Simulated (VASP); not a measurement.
# VASP on SrLi2SnS4: levels and jobs varied

How do the results for SrLi2SnS4 move with the method? The steps: reference run, relaxing cell and atoms (RPBE + D4, cell compressed, through ASE), total energy, forces and stress (PBE + D2, through ASE), changed input and a single point (BLYP + D3, through ASE), changed input. Left out of this account: 2 further runs (bands with revPBE + SOC: it ended without a result to show; EFG: its status and its log disagree). The start is a cell from a database of measured crystal structures.

Method: PBE; plane waves and PAW (Sn_d, Sr_sv, S, Li_sv), in the first sound run; inputs show where later runs differ, in VASP 6.6.1.

## Step 1: Starting point

Symmetry: I-42m, No. 121, tetragonal system. The conventional cell has a = 6.659 Å, b = 6.659 Å, c = 7.918 Å, α = 90.00°, β = 90.00°, γ = 90.00°. Nearest to Sn lie 4 S at 2.37 Å. Nearest to Sr lie 8 S at 3.08 to 3.25 Å. Nearest to S lie 1 Sn at 2.37 Å and 2 Li at 2.47 Å and 2 Sr at 3.08 to 3.25 Å. Nearest to Li lie 4 S at 2.47 Å. Farther neighbours and most contacts between anions are not listed.

Coordinates:

```cif
data_structure
_symmetry_space_group_name_H-M 'P 1'
_symmetry_Int_Tables_number 1
_cell_length_a 6.1518
_cell_length_b 6.1518
_cell_length_c 6.1518
_cell_angle_alpha 114.466
_cell_angle_beta 114.466
_cell_angle_gamma 99.886
_cell_volume 175.55
loop_
_atom_site_label
_atom_site_type_symbol
_atom_site_fract_x
_atom_site_fract_y
_atom_site_fract_z
_atom_site_occupancy
Sn1 Sn 0.00000 0.00000 0.00000 1
Sr2 Sr 0.50000 0.50000 0.00000 1
S3 S 0.37794 0.96474 0.00000 1
S4 S 0.62206 0.62206 0.58680 1
S5 S 0.96474 0.37794 0.00000 1
S6 S 0.03526 0.03526 0.41320 1
Li7 Li 0.75000 0.25000 0.50000 1
Li8 Li 0.25000 0.75000 0.50000 1
```

## Step 2: Reference run

A single point writes out density, ELF and potential. PBE, the usual starting point, adds the gradient of the density.

Contents of INCAR:

```
SYSTEM = SrLi2SnS4
PREC = Accurate
ENCUT = 650
EDIFF = 1E-06
NELM = 100
ISMEAR = -1
SIGMA = 0.05
LREAL = .FALSE.
ALGO = Normal
GGA = PE
NBANDS = 35
LORBIT = 11
LWAVE = .FALSE.
LCHARG = .TRUE.
ISIF = 2
LELF = .TRUE.
LVHAR = .TRUE.
```

Contents of POSCAR:

```
SrLi2SnS4
1.0
   -3.3295000000      3.3295000000      3.9590000000
    3.3295000000     -3.3295000000      3.9590000000
    3.3295000000      3.3295000000     -3.9590000000
Sn Sr S Li
1 1 4 2
Direct
    0.0000000000      0.0000000000      0.0000000000
    0.5000000000      0.5000000000      0.0000000000
    0.3779400000      0.9647400000      0.0000000000
    0.6220600000      0.6220600000      0.5868000000
    0.9647400000      0.3779400000      0.0000000000
    0.0352600000      0.0352600000      0.4132000000
    0.7500000000      0.2500000000      0.5000000000
    0.2500000000      0.7500000000      0.5000000000
```

Contents of KPOINTS:

```
Automatic mesh
0
Gamma
6 6 6
0 0 0
```

The projector-augmented-wave data sets are Sn_d, Sr_sv, S and Li_sv (PBE family, release 64).

Command:

```
$ mpirun -np 4 vasp_std
```

The log of the run:

```text
[banner, memory and clock lines left out]
running    4 mpi-ranks, on    1 nodes
 distrk:  each k-point on    4 cores,    1 groups
 distr:  one band on    1 cores,    4 groups

 POSCAR found type information on POSCAR SnSrS Li
 POSCAR found :  4 types and       8 ions
 LDA part: xc-table for (Slater+PW92), standard interpolation
|                                                                             |
|           W    W    AA    RRRRR   N    N  II  N    N   GGGG   !!!           |
|           W    W   A  A   R    R  NN   N  II  NN   N  G    G  !!!           |
|           W    W  A    A  R    R  N N  N  II  N N  N  G       !!!           |
|           W WW W  AAAAAA  RRRRR   N  N N  II  N  N N  G  GGG   !            |
|           WW  WW  A    A  R   R   N   NN  II  N   NN  G    G                |
|           W    W  A    A  R    R  N    N  II  N    N   GGGG   !!!           |
|                                                                             |
|     The number of bands has been changed from the values supplied in        |
|     The orbitals not found in the WAVECAR file will be initialized with     |
|     random numbers, which is usually adequate. For correlated               |
|     calculations, however, you should redo the groundstate calculation.     |
|     I found NBANDS = 35. Now, NBANDS = 36.                                  |
|                                                                             |

 POSCAR, INCAR and KPOINTS ok, starting setup
 FFT: planning ... GRIDC
 FFT: planning ... GRID_SOFT
 FFT: planning ... GRID
 WAVECAR not read
 entering main loop
       N       E                     dE             d eps       ncg     rms          rms(c)
DAV:   1     0.527761880347E+03    0.52776E+03   -0.26845E+04  2160   0.182E+03
DAV:   2     0.467610687753E+02   -0.48100E+03   -0.45978E+03  2272   0.451E+02
DAV:   3    -0.278495605617E+02   -0.74611E+02   -0.73020E+02  2552   0.153E+02
DAV:   4    -0.366226898467E+02   -0.87731E+01   -0.87364E+01  3760   0.419E+01
DAV:   5    -0.372311491937E+02   -0.60846E+00   -0.60739E+00  3392   0.100E+01    0.162E+01
DAV:   6    -0.356748334258E+02    0.15563E+01   -0.35087E+00  3424   0.136E+01    0.114E+01
DAV:   7    -0.356017626034E+02    0.73071E-01   -0.11609E+00  3192   0.489E+00    0.455E+00
DAV:   8    -0.356085515339E+02   -0.67889E-02   -0.17104E-01  3136   0.265E+00    0.562E-01
DAV:   9    -0.356105615657E+02   -0.20100E-02   -0.12221E-02  3120   0.819E-01    0.219E-01
DAV:  10    -0.356119012336E+02   -0.13397E-02   -0.17668E-03  2784   0.198E-01    0.102E-01
DAV:  11    -0.356124113791E+02   -0.51015E-03   -0.56063E-04  2856   0.115E-01    0.278E-02
DAV:  12    -0.356124369244E+02   -0.25545E-04   -0.52683E-05  3312   0.297E-02    0.122E-02
DAV:  13    -0.356124505371E+02   -0.13613E-04   -0.20365E-05  2400   0.224E-02    0.533E-03
DAV:  14    -0.356124504016E+02    0.13546E-06   -0.13673E-06  2288   0.515E-03
   1 F= -.35612450E+02 E0= -.35612450E+02  d E =-.310500E-11
```

It took 2 min on 4 MPI ranks of AMD EPYC 7R43, shared host; peak memory 1.1 GiB.

The logs omit lines about the potential files and the build; timing stands in the text.

Parts of OUTCAR (step 2):

```text
ion  position               nearest neighbor table
   1  0.000  0.000  0.000-   4 2.37   6 2.37   5 2.37   3 2.37   2 3.96   2 3.96
   2  0.500  0.500  0.000-   4 3.08   3 3.08   5 3.08   6 3.08   6 3.25   4 3.25   3 3.25   5 3.25
                             1 3.96   1 3.96
   3  0.378  0.965  0.000-   1 2.37   8 2.47   7 2.47   2 3.08   2 3.25
   4  0.622  0.622  0.587-   1 2.37   7 2.47   8 2.47   2 3.08   2 3.25
   5  0.965  0.378  0.000-   1 2.37   7 2.47   8 2.47   2 3.08   2 3.25
   6  0.035  0.035  0.413-   1 2.37   7 2.47   8 2.47   2 3.08   2 3.25
   7  0.750  0.250  0.500-   5 2.47   6 2.47   4 2.47   3 2.47
   8  0.250  0.750  0.500-   3 2.47   6 2.47   4 2.47   5 2.47

  LATTYP: Found a body centered tetragonal cell.
 ALAT       =     6.6590000000
 C/A-ratio  =     1.1890674275

 Subroutine GETGRP returns: Found  8 space group operations
 (whereof  8 operations were pure point group operations)

The static configuration has the point symmetry D_2d.

 Found     30 irreducible k-points:

   k-points           NKPTS =     30   k-points in BZ     NKDIM =     30   number of bands    NBANDS=     36

   dimension x,y,z NGX =    54 NGY =   54 NGZ =   54
   dimension x,y,z NGXF=   108 NGYF=  108 NGZF=  108

   ENCUT  =  650.0 eV  47.77 Ry    6.91 a.u.  12.79 12.79 12.79*2*pi/ulx,y,z

   NELECT =      54.0000    total number of electrons

 k-points in reciprocal lattice and weights: Automatic mesh
   0.00000000  0.00000000  0.00000000       0.005
   0.16666667  0.00000000 -0.00000000       0.037
   0.33333333  0.00000000 -0.00000000       0.037
   0.50000000  0.00000000  0.00000000       0.019
   0.16666667  0.16666667 -0.00000000       0.037
   0.33333333  0.16666667 -0.00000000       0.074
   0.50000000  0.16666667 -0.00000000       0.074
  -0.33333333  0.16666667  0.00000000       0.074
  -0.16666667  0.16666667  0.00000000       0.019
[...]
-0.33333333 -0.33333333  0.33333333       0.009
   0.50000000  0.50000000  0.50000000       0.005

 average (electrostatic) potential at core
       1-103.5391       2 -37.2370       3 -87.1477       4 -87.1477       5 -87.1477
       6 -87.1477       7 -60.7696       8 -60.7696

 E-fermi :   4.0123

 k-point     1 :       0.0000    0.0000    0.0000
  band No.  band energies     occupation
    ...
     23       1.9020      2.00000
     24       1.9131      2.00000
     25       2.4272      2.00000
     26       2.5129      2.00000
     27       2.5129      2.00000
     28       5.5955      0.00000
     29       6.8149      0.00000
     30       7.5705      0.00000
     31       7.9597      0.00000
     32       8.2977      0.00000
    ...

 k-point     2 :       0.1667    0.0000   -0.0000
  band No.  band energies     occupation
    ...
     23       1.8007      2.00000
     24       2.0394      2.00000
     25       2.1252      2.00000
     26       2.4528      2.00000
     27       2.4731      2.00000
     28       5.8164      0.00000
     29       6.8729      0.00000
     30       7.3840      0.00000
     31       7.7622      0.00000
     32       8.2966      0.00000
    ...

 k-point     3 :       0.3333    0.0000   -0.0000
  band No.  band energies     occupation
    ...
     23       1.5770      2.00000
     24       1.6506      2.00000
     25       2.1789      2.00000
     26       2.3381      2.00000
     27       2.4347      2.00000
     28       5.8468      0.00000
     29       6.9802      0.00000
     30       7.4756      0.00000
     31       7.7610      0.00000
     32       8.0408      0.00000
    ...

  Total        2.3985551      2.3985551      2.6848678      0.0000000      0.0000000      0.0000000
  in kB       21.8905542     21.8905542     24.5036036      0.0000000      0.0000000      0.0000000
  external PRESSURE =      22.7615707 kB  Pullay stress =       0.0000000 kB

  energy-cutoff  :      650.00
  volume of cell :      175.55
      direct lattice vectors                 reciprocal lattice vectors
    -3.329500000  3.329500000  3.959000000     0.000000000  0.150172699  0.126294519
     3.329500000 -3.329500000  3.959000000     0.150172699  0.000000000  0.126294519
     3.329500000  3.329500000 -3.959000000     0.150172699  0.150172699  0.000000000

 POSITION                                       TOTAL-FORCE (eV/Angst)
 -----------------------------------------------------------------------------------
      0.00000      0.00000      0.00000         0.000000     -0.000000      0.000000
      0.00000      0.00000      3.95900         0.000000     -0.000000      0.000000
      1.95375     -1.95375      5.31567        -0.261117      0.261117      0.273377
      1.95375      1.95375      2.60233        -0.261117     -0.261117     -0.273377
     -1.95375      1.95375      5.31567         0.261117     -0.261117      0.273377
      1.37575      1.37575     -1.35667         0.261117      0.261117     -0.273377
     -0.00000      3.32950      1.97950         0.000000     -0.000000      0.000000
      3.32950     -0.00000      1.97950         0.000000     -0.000000      0.000000
 -----------------------------------------------------------------------------------
    total drift:                               -0.000001     -0.000001     -0.000001

  FREE ENERGIE OF THE ION-ELECTRON SYSTEM (eV)
  ---------------------------------------------------
  free  energy   TOTEN  =       -35.6124504016 eV

  energy  without entropy=      -35.6124504016  energy(sigma->0) =      -35.61245040

 total charge
# of ion       s       p       d       tot
------------------------------------------
    1        1.062   1.200  10.150  12.412
    2        2.001   5.771   0.170   7.942
    3        1.331   2.434   0.000   3.765
    4        1.331   2.434   0.000   3.765
    5        1.331   2.434   0.000   3.765
    6        1.331   2.434   0.000   3.765
    7        2.017   0.050   0.000   2.067
    8        2.017   0.050   0.000   2.067
--------------------------------------------------
tot         12.423  16.807  10.320  39.550

[... 3 further parts left out ...]
```

The gap is read on the k-mesh alone, so it is an upper bound where the band edges lie off the mesh. At this level the cell is under a pressure of 2.3 GPa, so at these settings it is away from equilibrium.

This step gave:

| Item | Value |
| --- | --- |
| SCF cycles | 14 |
| electrons | 54 |
| bands | 36 |
| irreducible k-points | 30 |
| symmetry operations | 8 |
| free energy (TOTEN) | -35.61 eV |
| Fermi energy | 4.012 eV |
| pressure | 2.276 GPa |
| metallic | no |
| valence top at k | 0.5, 0.5, 0.5 |
| conduction bottom at k | 0.5, 0.5, 0.5 |
| least direct gap at k | 0.5, 0.5, 0.5 |
| gap on the k-mesh | 2.674 eV |
| least direct gap on the k-mesh | 2.674 eV |

Force by atom:

| atom | x (eV/Å) | y (eV/Å) | z (eV/Å) | size |
| --- | --- | --- | --- | --- |
| Sn1 | 0.000 | 0.000 | 0.000 | 0.000 |
| Sr2 | 0.000 | 0.000 | 0.000 | 0.000 |
| S3 | -0.261 | 0.261 | 0.273 | 0.459 |
| S4 | -0.261 | -0.261 | -0.273 | 0.459 |
| S5 | 0.261 | -0.261 | 0.273 | 0.459 |
| S6 | 0.261 | 0.261 | -0.273 | 0.459 |
| Li7 | 0.000 | 0.000 | 0.000 | 0.000 |
| Li8 | 0.000 | 0.000 | 0.000 | 0.000 |

Valence density in the ac plane of the conventional cell at fractional y = 0.000, with atoms of Sn and Sr and Li within 0.2 Å of it. It is the smooth field of the valence electrons, not physical close to the nuclei.

Ten steps, logarithmic in the rise over the least value, from '_' (0 e/Å³) to '@' (11 e/Å³), each cell a mean:
```
@@%%++::..__________________..::--##@@
##**--::....________________..::--++##
----::::......____________....::::::--
....::::......__..--::__........::::..
................++%%##::..............
____............**@@%%--..........____
________________--**++..______________
::::..____________________________..::
++==::..________________________..--++
****==::______________________..--++**
####++::______________________..==**##
##**++::______________________..--**##
**++--..______________________..::==**
==--::__________________________..::--
....____________..--::____________....
______......__..++%%##::____....______
__..............**@@%%--............__
................--**++................
::::::::......____________....::::::::
++==--::....______________....::::--++
%%##==::....________________..::--**%%
@@%%++::..__________________..::==##@@
```
Columns run along a (6.7 Å), rows up along c (7.9 Å), edges of the conventional cell, whose origin can differ from the input's. Atoms in or near the plane, at fractional coordinates: Sn at (0.00, 0.00), Sr at (0.00, 0.50), Li at (0.50, 0.75), Li at (0.50, 0.25).

ELF in the ac plane of the conventional cell at fractional y = 0.000, with atoms of Sn and Sr and Li within 0.2 Å of it. It is the smooth field of the valence electrons, not physical close to the nuclei.

Ten even steps from '_' (0.01) to '@' (0.96), each cell a mean:
```
__..--::::..________________..::--::__
::--------::::..________..::::------::
------======--..________::--====------
::::--==++==--..__..____::========--::
..::--====--::__--%%##__..--====--::..
____::::::::..__++@@%%..__..::--::..__
______......____..++==____........____
--::______________________________..--
%%##==__________________________::**##
##%%##::______________________..++%%##
++##%%==______________________::##%%**
**##%%==______________________..**%%##
%%%%**::________________________==##%%
**++::__________________________..--**
....______________..________________..
____........____--%%##____....::..____
__..::----::..__++@@%%..__::------::..
..::--======::__..++--__..--======--::
::::--======--..________::========--::
--------==--::..________::----==------
..::----::....__________....::::----..
....--::..__________________..::--::__
```
Columns run along a (6.7 Å), rows up along c (7.9 Å), edges of the conventional cell, whose origin can differ from the input's. Atoms in or near the plane, at fractional coordinates: Sn at (0.00, 0.00), Sr at (0.00, 0.50), Li at (0.50, 0.75), Li at (0.50, 0.25).

Electrostatic potential energy in the ac plane of the conventional cell at fractional y = 0.000, with atoms of Sn and Sr and Li within 0.2 Å of it. With pseudopotentials it is smooth inside the atoms' cores, unlike the true potential.

Values in eV, 12 rows by 16 columns, each cell a mean:
```
-59 -51 -14  -1   3   3   3   3   2   3   3   3   1  -5 -38 -58
-15  -7  -1   1   3   3   1  -2  -2   0   2   3   2   0  -4 -13
  1   2   2   3   3   1  -5 -29 -39 -11   0   2   3   3   2   1
 -1   0   2   3   3   2  -3 -19 -27  -8   0   3   3   2   1   0
-13  -9  -4   0   2   3   1   0   0   1   2   3   1  -2  -7 -12
-27 -20 -11  -3   1   3   3   3   3   3   3   2  -1  -7 -16 -25
-24 -18  -9  -2   2   3   3   3   2   3   3   2   0  -6 -15 -22
 -9  -6  -2   1   3   2   0  -2  -2   0   2   3   2   0  -5  -8
  1   1   2   3   3   1  -5 -29 -39 -12   0   3   3   3   2   1
  0   1   2   2   3   1  -3 -19 -27  -8   0   2   3   2   1   0
-29 -16  -3   1   3   3   2   0   0   1   3   3   2  -1 -10 -25
-60 -57 -18  -1   3   3   3   3   3   3   3   3   1  -7 -45 -60
```
Columns run along a (6.7 Å; values clipped at the 3rd and 97th percentile), rows up along c (7.9 Å), edges of the conventional cell, whose origin can differ from the input's. Atoms in or near the plane, at fractional coordinates: Sn at (0.00, 0.00), Sr at (0.00, 0.50), Li at (0.50, 0.75), Li at (0.50, 0.25).

The pressure is 2.28 GPa and the largest force 0.459 eV/Å, so the cell is not at a minimum at these settings.

(Part 1 of 3 ends here.)

[Lines on the potential files, build, host, timing and source positions are cut from VASP's logs without a mark.]

[Logs are printed without paths, hosts, clocks, repeated set-up lines and the standing remarks that a program may print on its own settings, such as how far it seeks lower states.]

[Hosts, paths, dates, database ids (printed as entryN), source tags and the programs' standing remarks are cut or masked in the printed files.]

[A measured line is paired with the nearest computed mode of its activity, which favours agreement.]

[In band tables of VASP the shares of atoms and orbitals are scaled to a sum of 1 inside the atoms' spheres.]
